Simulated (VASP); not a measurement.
# TiHg in VASP: further runs, part 2 of 2

VASP 6.6.1.

## 3. Single point, r2SCAN

Input file POSCAR:

```
TiHg
1.0
    6.0180000000      0.0000000000      0.0000000000
    0.0000000000      6.0180000000      0.0000000000
    0.0000000000      0.0000000000      4.0410000000
Ti Hg
4 4
Direct
    0.2508565969      0.2516763044      0.5040606286
    0.2527962778      0.7467939515      0.4957941104
    0.7513130608      0.2442946162      0.4992558773
    0.7579764041      0.7478941509      0.4993212076
   -0.0008007644      0.0015528415     -0.0018975501
    0.0007236623      0.5003054171      0.0054330611
    0.4992308076      0.0011193087      0.0016349913
    0.4977578930      0.4992514124     -0.0047963375
```

Input file INCAR.step1:

```
SYSTEM = TiHg
PREC     = Accurate       ! precision mode
ENCUT    = 440            ! plane-wave cutoff, eV
ISMEAR   = -1             ! smearing method
SIGMA    = 0.1            ! smearing width, eV
LREAL    = .FALSE.        ! projectors in reciprocal space
LASPH    = .TRUE.         ! aspherical terms in the spheres
NELM     = 120            ! most SCF steps
NBANDS   = 58             ! bands
GGA      = PE             ! functional
ALGO     = Normal         ! electronic algorithm
EDIFF    = 1E-5           ! SCF threshold, eV
LWAVE    = .TRUE.         ! write WAVECAR
LCHARG   = .FALSE.        ! write CHGCAR
GGA_COMPAT= .FALSE.
```

Input file INCAR.step2:

```
SYSTEM = TiHg
PREC     = Accurate       ! precision mode
ENCUT    = 440            ! plane-wave cutoff, eV
EDIFF    = 1E-6           ! SCF threshold, eV
ISMEAR   = -1             ! smearing method
SIGMA    = 0.1            ! smearing width, eV
LREAL    = .FALSE.        ! projectors in reciprocal space
LASPH    = .TRUE.         ! aspherical terms in the spheres
NELM     = 120            ! most SCF steps
ALGO     = Normal         ! electronic algorithm
ISIF     = 2              ! what is computed and relaxed
LWAVE    = .FALSE.        ! write WAVECAR
LCHARG   = .TRUE.         ! write CHGCAR
METAGGA  = R2SCAN         ! meta-GGA
LMIXTAU  = .TRUE.       
LELF     = .TRUE.         ! ELF
LVHAR    = .TRUE.       
NBANDS   = 58             ! bands
ISTART   = 1            
GGA_COMPAT= .FALSE.
```

Input file KPOINTS:

```
Automatic mesh
0
G
  2 2 2
  0 0 0
```

Potentials or basis: VASP PAW PBE potentials, release 64 (Ti_sv, Hg).

Run with:

```
cat potpaw_PBE.64/Ti_sv/POTCAR potpaw_PBE.64/Hg/POTCAR > POTCAR
cp INCAR.step1 INCAR
mpirun -np 1 vasp_std > vasp.out
cp INCAR.step2 INCAR
mpirun -np 1 vasp_std > vasp.out
```

Run time: 3.9 min. Hardware: 1 thread of Intel Xeon Platinum 8488C (Sapphire Rapids), shared host; peak memory 0.25 GiB.

It converged, with:

- Free energy: -249.4590 eV
- Pressure: 1.2 GPa
- Largest force: 0.196 eV/Å
- Band gap on the k mesh: zero (bands 48 and 49 overlap by 0.57 eV)

Forces in eV/Å, atoms in the order of the input:
```
Ti  -0.064 -0.058 -0.056
Ti  -0.050  0.107  0.053
Ti  -0.007  0.154 -0.046
Ti  -0.172  0.008  0.094
Hg   0.075 -0.091  0.001
Hg  -0.012 -0.035 -0.077
Hg   0.068 -0.097 -0.009
Hg   0.162  0.012  0.040
```

Stress tensor (GPa, compression positive):
```
 0.17 -0.01  0.02
-0.01  0.16  0.03
 0.02  0.03  3.24
```

Levels at points of the mesh, in eV from the Fermi level:
| k point | band 46 | band 47 | band 48 | band 49 | band 50 | band 51 | band 52 | band 53 |
| --- | --- | --- | --- | --- | --- | --- | --- | --- |
| (0.00, 0.00, 0.00) | -0.56 | -0.55 | -0.42 | -0.08 | -0.07 | 0.97 | 1.16 | 1.16 |
| (0.50, 0.00, 0.00) | -0.50 | -0.14 | -0.13 | -0.05 | -0.01 | 0.59 | 0.64 | 0.93 |
| (0.00, 0.50, 0.00) | -0.52 | -0.15 | -0.13 | -0.03 | -0.03 | 0.61 | 0.62 | 0.95 |
| (0.50, 0.50, 0.00) | -0.01 | 0.01 | 0.04 | 0.14 | 0.15 | 0.17 | 0.17 | 1.10 |
| (0.00, 0.00, 0.50) | -1.26 | -1.25 | -1.03 | -0.47 | -0.47 | 0.79 | 1.00 | 1.23 |
| (0.50, 0.00, 0.50) | -1.79 | -0.44 | -0.42 | 0.54 | 0.60 | 0.81 | 0.86 | 1.29 |
| (0.00, 0.50, 0.50) | -1.80 | -0.44 | -0.43 | 0.56 | 0.59 | 0.83 | 0.84 | 1.31 |
| (0.50, 0.50, 0.50) | 0.02 | 0.06 | 0.09 | 0.44 | 0.47 | 0.50 | 0.54 | 1.26 |

Caveat: the k points lie up to 0.78 Å⁻¹ apart, too coarse for converged energies and pressures of a metal; the PAW data sets were made with another functional, which shifts forces and pressure a little; spin-orbit coupling is left out, which moves the levels of the heavy elements.

## 4. Single point, r2SCAN

Input file POSCAR:

```
TiHg
1.0
    6.0180000000      0.0000000000      0.0000000000
    0.0000000000      6.0180000000      0.0000000000
    0.0000000000      0.0000000000      4.0410000000
Ti Hg
4 4
Direct
    0.2512185111      0.2524556331      0.5060148478
    0.2541404121      0.7452994350      0.4937641673
    0.7519621137      0.2415977069      0.4988082158
    0.7617929545      0.7468514457      0.4991271962
   -0.0011834497      0.0023072449     -0.0028455828
    0.0010837488      0.5004494849      0.0081217520
    0.4988632436      0.0016560319      0.0024488988
    0.4966751412      0.4988793619     -0.0071796585
```

Input file INCAR.step1:

```
PREC = Accurate
ENCUT = 440
ISMEAR = -1
SIGMA = 0.1
LREAL = F
LASPH = T
NELM = 120
NBANDS = 58
GGA = PE
ALGO = Normal
EDIFF = 1E-5
LWAVE = T
LCHARG = F
GGA_COMPAT = F
```

Input file INCAR.step2:

```
PREC = Accurate
ENCUT = 440
EDIFF = 1E-6
ISMEAR = -1
SIGMA = 0.1
LREAL = F
LASPH = T
NELM = 120
ALGO = Normal
ISIF = 2
LWAVE = F
LCHARG = F
METAGGA = R2SCAN
LMIXTAU = T
NBANDS = 58
ISTART = 1
GGA_COMPAT = F
```

Input file KPOINTS:

```
regular mesh
0
Gamma
  2 2 2
```

Potentials or basis: VASP PAW PBE potentials, release 64 (Ti_sv, Hg).

Run with:

```
cat potpaw_PBE.64/Ti_sv/POTCAR potpaw_PBE.64/Hg/POTCAR > POTCAR
cp INCAR.step1 INCAR
mpirun -np 1 vasp_std > vasp.out
cp INCAR.step2 INCAR
mpirun -np 1 vasp_std > vasp.out
```

OUTCAR:

```text
PREC = Accurate
   ENCUT = 440
   EDIFF = 1E-6
   ISMEAR = -1
   LREAL = F
   LASPH = T
   NELM = 120
   ISIF = 2
   METAGGA = R2SCAN
   ISTART = 1

 ion  position               nearest neighbor table
   1  0.251  0.252  0.506-   8 2.87   5 2.92   7 2.92   6 2.92   6 2.93   7 2.94   8 2.95   5 2.97

   2  0.254  0.745  0.494-   6 2.89   8 2.90   8 2.90   7 2.91   7 2.96   5 2.96   6 2.97   5 2.98

   3  0.752  0.242  0.499-   5 2.89   5 2.90   7 2.90   7 2.92   6 2.93   8 2.96   6 2.98   8 2.99

   4  0.762  0.747  0.499-   6 2.87   5 2.91   6 2.92   5 2.92   8 2.96   7 2.98   8 2.99   7 3.00

   5  0.999  0.002  0.997-   3 2.89   3 2.90   4 2.91   1 2.92   4 2.92   2 2.96   1 2.97   2 2.98
                             6 3.00   7 3.01   7 3.01   6 3.02
   6  0.001  0.500  0.008-   4 2.87   2 2.89   4 2.92   1 2.92   3 2.93   1 2.93   2 2.97   8 2.98
                             3 2.98   5 3.00   5 3.02   8 3.04
   7  0.499  0.002  0.002-   3 2.90   2 2.91   1 2.92   3 2.92   1 2.94   2 2.96   4 2.98   8 2.99
                             4 3.00   5 3.01   5 3.01   8 3.03
   8  0.497  0.499  0.993-   1 2.87   2 2.90   2 2.90   1 2.95   3 2.96   4 2.96   6 2.98   3 2.99
                             7 2.99   4 2.99   7 3.03   6 3.04

  LATTYP: Found a simple tetragonal cell.
 ALAT       =     6.0180000000
 C/A-ratio  =     0.6714855434

  Lattice vectors:

 A1 = (   6.0180000000,   0.0000000000,   0.0000000000)
 A2 = (   0.0000000000,   6.0180000000,   0.0000000000)
 A3 = (   0.0000000000,   0.0000000000,   4.0410000000)

Analysis of symmetry for initial positions (statically):
=====================================================================
 Subroutine PRICEL returns:
 Original cell was already a primitive cell.

 Routine SETGRP: Setting up the symmetry group for a
 simple tetragonal supercell.

 Subroutine GETGRP returns: Found  1 space group operations
 (whereof  1 operations were pure point group operations)
 out of a pool of 16 trial point group operations.

The static configuration has the point symmetry C_1 .

Analysis of symmetry for dynamics (positions and initial velocities):
=====================================================================
 Subroutine PRICEL returns:
 Original cell was already a primitive cell.

 Routine SETGRP: Setting up the symmetry group for a
 simple tetragonal supercell.

 Subroutine GETGRP returns: Found  1 space group operations
 (whereof  1 operations were pure point group operations)
 out of a pool of 16 trial point group operations.

The dynamic configuration has the point symmetry C_1 .

 Subroutine INISYM returns: Found  1 space group operations
 (whereof  1 operations are pure point group operations),
 and found     1 'primitive' translations

----------------------------------------------------------------------------------------

                                     Primitive cell

  volume of cell :     146.3502

  direct lattice vectors                    reciprocal lattice vectors
     6.018000000  0.000000000  0.000000000     0.166168162  0.000000000  0.000000000
[... 55 lines left out ...]
  0.000000  0.000000  0.000000      1.000000
  0.500000  0.000000  0.000000      1.000000
  0.000000  0.500000  0.000000      1.000000
  0.500000  0.500000  0.000000      1.000000
  0.000000  0.000000  0.500000      1.000000
  0.500000  0.000000  0.500000      1.000000
  0.000000  0.500000  0.500000      1.000000
  0.500000  0.500000  0.500000      1.000000
   k-points           NKPTS =      8   k-points in BZ     NKDIM =      8   number of bands    NBANDS=     58
   number of dos      NEDOS =    301   number of ions     NIONS =      8
   total plane-waves  NPLWV =  49392
   dimension x,y,z NGX =    42 NGY =   42 NGZ =   28
   dimension x,y,z NGXF=    84 NGYF=   84 NGZF=   56
   ions per type =               4   4
   NGX,Y,Z   is equivalent  to a cutoff of  11.60, 11.60, 11.52 a.u.
   NGXF,Y,Z  is equivalent  to a cutoff of  23.20, 23.20, 23.04 a.u.
 SYSTEM =  unknown system
   PREC   = accura    normal or accurate (medium, high low for compatibility)
   ISTART =      1    job   : 0-new  1-cont  2-samecut
   ICHARG =      0    charge: 1-file 2-atom 10-const
   ISPIN  =      1    spin polarized calculation?
   LNONCOLLINEAR =      F non collinear calculations
   LSORBIT =      F    spin-orbit coupling
   LASPH  =      T    aspherical Exc in radial PAW
   ENCUT  =  440.0 eV  32.34 Ry    5.69 a.u.  10.29 10.29  6.91*2*pi/ulx,y,z
   NELM   =    120;   NELMIN=  2; NELMDL=  0     # of ELM steps
   EDIFF  = 0.1E-05   stopping-criterion for ELM
   LREAL  =      F    real-space projection
   EDIFFG = 0.1E-04   stopping-criterion for IOM
   NSW    =      0    number of steps for IOM
   IBRION =     -1    ionic relax: 0-MD 1-quasi-New 2-CG
   NFREE  =      0    steps in history (QN), initial steepest desc. (CG)
   ISIF   =      2    stress and relaxation
   ISYM   =      2    0-nonsym 1-usesym 2-fastsym
   POTIM  = 0.5000    time-step for ionic-motion
   TEBEG  =    0.0;   TEEND  =   0.0 temperature during run
   PSTRESS=    0.0 pullay stress
   NELECT =      96.0000    total number of electrons
   NUPDOWN=      -1.0000    fix difference up-down
   EMIN   =  10.00;   EMAX   =-10.00  energy-range for DOS
   EFERMI =   0.00;   METHOD = LEGACY
   ISMEAR =    -1;   SIGMA  =   0.10  broadening in eV -4-tet -1-fermi 0-gaus
   EFERMI_NEDOS =   21; number of points for ismear=-14 and -15
   IALGO  =     38    algorithm
   IMIX   =      4    mixing-type and parameters
     AMIX     =   0.40;   BMIX     =  1.00
     AMIX_MAG =   1.60;   BMIX_MAG =  1.00
  volume/ion in A,a.u.               =      18.29       123.45
  Fermi-wavevector in a.u.,A,eV,Ry     =   1.422441  2.688023 27.529178  2.023338
  Thomas-Fermi vector in A             =   2.543144
   LORBIT       =      0    0 simple, 1 ext, 2 COOP (PROOUT), +10 PAW based schemes
   METAGGA = R2SCAN    functional components
   LHFCALC =     F    Hartree Fock is set to
   AEXX    =    0.0000 exact exchange contribution
   IVDW    =     0    specifies the selected vdW correction
   LEPSILON=     F    determine dielectric tensor
   LRPA    =     F    only Hartree local field effects (RPA)
 non-spin polarized calculation
  energy-cutoff  :      440.00
  volume of cell :      146.35
 maximum number of plane-waves:      3081
 NGX is ok and might be reduce to    42
   NGX = 21   NGY = 21   NGZ = 13

 number of electron      96.0000004 magnetization

 Free energy of the ion-electron system (eV)
  ---------------------------------------------------
  ext. energy  EPLUGINS =         0.00000000
  ---------------------------------------------------
  free energy    TOTEN  =      -249.44325422 eV

  energy without entropy =     -249.03757085  energy(sigma->0) =     -249.24041254

 E-fermi :   6.6614     XC(G=0): -12.7391

 val. band max:        6.6424576283   @ k =   0.0000   0.5000   0.0000
 cond. band min:       6.6672596630   @ k =   0.5000   0.0000   0.0000
 fundamental gap:      0.0248020348
 Fermi energy:         6.6614146373

 k-point     1 :       0.0000    0.0000    0.0000
  band No.  band energies     occupation
      1     -52.8932      2.00000
      2     -52.8622      2.00000
      3     -52.8618      2.00000
      4     -52.8317      2.00000
      5     -28.2474      2.00000
      6     -28.2188      2.00000
[... 477 lines left out ...]
     57       8.8320      0.00000
     58       8.8968      0.00000

------------------------ aborting loop because EDIFF is reached ----------------------------------------

  FORCE on cell =-STRESS in cart. coord.  units (eV):
  Direction    XX          YY          ZZ          XY          YZ          ZX
  --------------------------------------------------------------------------------------
  -------------------------------------------------------------------------------------
  Total        0.2503285      0.2270683      3.0123974     -0.0115314      0.0645296      0.0393041
  in kB        2.7404864      2.4858438     32.9784041     -0.1262403      0.7064423      0.4302843
  external PRESSURE =      12.7349114 kB  Pullay stress =       0.0000000 kB

 VOLUME and BASIS-vectors are now :
 -----------------------------------------------------------------------------
  energy-cutoff  :      440.00
  volume of cell :      146.35
      direct lattice vectors                 reciprocal lattice vectors
     6.018000000  0.000000000  0.000000000     0.166168162  0.000000000  0.000000000
     0.000000000  6.018000000  0.000000000     0.000000000  0.166168162  0.000000000
     0.000000000  0.000000000  4.041000000     0.000000000  0.000000000  0.247463499

 POSITION                                       TOTAL-FORCE (eV/Angst)
 -----------------------------------------------------------------------------------
      1.51183      1.51928      2.04481        -0.094498     -0.090420     -0.085611
      1.52942      4.48521      1.99530        -0.068823      0.161519      0.077283
      4.52531      1.45394      2.01568        -0.013227      0.227393     -0.064798
      4.58447      4.49455      2.01697        -0.255624      0.014539      0.139857
      6.01088      0.01388      4.02950         0.109898     -0.133872      0.005961
      0.00652      3.01171      0.03282        -0.019162     -0.056893     -0.123663
      3.00216      0.00997      0.00990         0.096788     -0.142042     -0.011284
      2.98899      3.00226      4.01199         0.244648      0.019776      0.062255
 -----------------------------------------------------------------------------------
    total drift:                                0.003311      0.000329      0.001871

  FREE ENERGIE OF THE ION-ELECTRON SYSTEM (eV)
  ---------------------------------------------------
  free  energy   TOTEN  =      -249.4432542227 eV

  energy  without entropy=     -249.0375708536  energy(sigma->0) =     -249.24041254
```

Wall time 3.3 min (1 thread of Intel Xeon Platinum 8488C (Sapphire Rapids), shared host); peak memory 0.24 GiB.

Results:

```yaml
Free_energy: -249.4433 eV
Pressure: 1.3 GPa
Largest_force: 0.292 eV/Å
Band_gap_on_the_k_mesh: zero (bands 48 and 49 overlap by 0.59 eV)
```

Forces on the atoms (eV/Å):
```
Ti  -0.094 -0.090 -0.086
Ti  -0.069  0.162  0.077
Ti  -0.013  0.227 -0.065
Ti  -0.256  0.015  0.140
Hg   0.110 -0.134  0.006
Hg  -0.019 -0.057 -0.124
Hg   0.097 -0.142 -0.011
Hg   0.245  0.020  0.062
```

Levels at points of the mesh, in eV from the Fermi level:
| k point | band 46 | band 47 | band 48 | band 49 | band 50 | band 51 |
| --- | --- | --- | --- | --- | --- | --- |
| (0.00, 0.00, 0.00) | -0.56 | -0.55 | -0.42 | -0.08 | -0.06 | 0.97 |
| (0.50, 0.00, 0.00) | -0.49 | -0.16 | -0.14 | -0.05 | 0.01 | 0.58 |
| (0.00, 0.50, 0.00) | -0.51 | -0.16 | -0.13 | -0.03 | -0.02 | 0.60 |
| (0.50, 0.50, 0.00) | -0.02 | 0.01 | 0.05 | 0.14 | 0.15 | 0.18 |
| (0.00, 0.00, 0.50) | -1.26 | -1.25 | -1.02 | -0.47 | -0.47 | 0.79 |
| (0.50, 0.00, 0.50) | -1.78 | -0.45 | -0.42 | 0.53 | 0.62 | 0.80 |
| (0.00, 0.50, 0.50) | -1.80 | -0.44 | -0.42 | 0.55 | 0.60 | 0.83 |
| (0.50, 0.50, 0.50) | 0.02 | 0.07 | 0.11 | 0.42 | 0.46 | 0.51 |

Caveat: the k points lie up to 0.78 Å⁻¹ apart, too coarse for converged energies and pressures of a metal; the PAW data sets were made with another functional, which shifts forces and pressure a little; spin-orbit coupling is left out, which moves the levels of the heavy elements.

## 5. Molecular dynamics, r2SCAN

Input file POSCAR:

```
TiHg
1.0
    6.0180000000      0.0000000000      0.0000000000
    0.0000000000      6.0180000000      0.0000000000
    0.0000000000      0.0000000000      4.0410000000
Ti Hg
4 4
Direct
    0.2500000000      0.2500000000      0.5000000000
    0.2500000000      0.7500000000      0.5000000000
    0.7500000000      0.2500000000      0.5000000000
    0.7500000000      0.7500000000      0.5000000000
    0.0000000000      0.0000000000      0.0000000000
    0.0000000000      0.5000000000      0.0000000000
    0.5000000000      0.0000000000      0.0000000000
    0.5000000000      0.5000000000      0.0000000000
```

Input file INCAR.step1:

```
SYSTEM = TiHg
PREC     = Normal         ! precision mode
ENCUT    = 390            ! plane-wave cutoff, eV
ISMEAR   = -1             ! smearing method
SIGMA    = 0.1            ! smearing width, eV
LREAL    = .FALSE.        ! projectors in reciprocal space
LASPH    = .TRUE.         ! aspherical terms in the spheres
NELM     = 120            ! most SCF steps
ISYM     = 0            
GGA      = PE             ! functional
ALGO     = Normal         ! electronic algorithm
EDIFF    = 1E-5           ! SCF threshold, eV
LWAVE    = .TRUE.         ! write WAVECAR
LCHARG   = .FALSE.        ! write CHGCAR
GGA_COMPAT= .FALSE.      
NELMIN   = 4            
MAXMIX   = 40
```

Input file INCAR.step2:

```
SYSTEM = TiHg
PREC     = Normal         ! precision mode
ENCUT    = 390            ! plane-wave cutoff, eV
EDIFF    = 1E-5           ! SCF threshold, eV
ISMEAR   = -1             ! smearing method
SIGMA    = 0.1            ! smearing width, eV
LREAL    = .FALSE.        ! projectors in reciprocal space
LASPH    = .TRUE.         ! aspherical terms in the spheres
NELM     = 120            ! most SCF steps
ALGO     = Normal         ! electronic algorithm
ISIF     = 2              ! what is computed and relaxed
LWAVE    = .FALSE.        ! write WAVECAR
LCHARG   = .FALSE.        ! write CHGCAR
METAGGA  = R2SCAN         ! meta-GGA
LMIXTAU  = .TRUE.       
IBRION   = 0              ! ionic algorithm
NSW      = 15             ! ionic steps
POTIM    = 1.0            ! step
TEBEG    = 300.0        
TEEND    = 300.0        
ISYM     = 0            
NELMIN   = 4            
RANDOM_SEED= 276 0 0      
MDALGO   = 1            
ANDERSEN_PROB= 0.0          
ISTART   = 1            
GGA_COMPAT= .FALSE.      
MAXMIX   = 40
```

Input file KPOINTS:

```
regular mesh
0
G
  2 2 2
  0 0 0
```

Run with:

```
cat potpaw_PBE.64/Ti_sv/POTCAR potpaw_PBE.64/Hg/POTCAR > POTCAR
cp INCAR.step1 INCAR
mpirun -np 1 vasp_std > vasp.out
cp INCAR.step2 INCAR
mpirun -np 1 vasp_std > vasp.out
```

Run time: 7.6 min. Hardware: 1 thread of Intel Xeon Platinum 8488C (Sapphire Rapids), shared host; peak memory 0.23 GiB.

The path:
| step | potential energy change (eV) | largest force (eV/Å) | pressure (GPa) | volume (Å³) | temperature (K) |
| --- | --- | --- | --- | --- | --- |
| 1 | 0.0000 | 0.0002 | 0.86 | 146.35 | 300 |
| 2 | 0.0002 | 0.0262 | 0.88 | 146.35 | 300 |
| 3 | 0.0007 | 0.0545 | 0.88 | 146.35 | 299 |
| 4 | 0.0016 | 0.0825 | 0.89 | 146.35 | 298 |
| 5 | 0.0028 | 0.1121 | 0.89 | 146.35 | 297 |
| 6 | 0.0043 | 0.1436 | 0.90 | 146.35 | 295 |
| 7 | 0.0063 | 0.1756 | 0.91 | 146.35 | 293 |
| 8 | 0.0085 | 0.2093 | 0.93 | 146.35 | 291 |
| 9 | 0.0111 | 0.2452 | 0.94 | 146.35 | 288 |
| 10 | 0.0141 | 0.2819 | 0.96 | 146.35 | 284 |
| 11 | 0.0174 | 0.3196 | 0.97 | 146.35 | 281 |
| 12 | 0.0210 | 0.3558 | 0.99 | 146.35 | 277 |
| 13 | 0.0249 | 0.3897 | 1.01 | 146.35 | 272 |
| 14 | 0.0290 | 0.4222 | 1.02 | 146.35 | 268 |
| 15 | 0.0335 | 0.4529 | 1.02 | 146.35 | 263 |

Caveat: the k points lie up to 0.78 Å⁻¹ apart; the PAW data sets were made with another functional, which shifts forces and pressure a little; spin-orbit coupling is left out, which moves the levels of the heavy elements.

## 6. Summary

```csv
task,cell,cutoff (eV),gap on the mesh (eV),pressure (GPa),largest force (eV/Å)
single point,"as given, atomic positions A",440,none,1.1,0.10
single point,"as given, atomic positions B",440,none,1.2,0.20
single point,"as given, atomic positions C",440,none,1.3,0.29
molecular dynamics,"as given, atomic positions D",390,-,-,-
```

Alike in all rows: level r2SCAN; potentials or basis VASP PAW PBE potentials, release 64 (Ti_sv, Hg); no spin polarisation; k mesh 2 × 2 × 2; smearing fermi-dirac 0.1 eV.

Caveats: all runs use coarse meshes; the PAW data sets were made with another functional, which shifts forces and pressure a little; spin-orbit coupling is left out, which moves the levels of the heavy elements.

Absolute energies hang on the potentials; compare differences alone.

The gap in the log of VASP goes by the Fermi energy; the results here count the filled bands.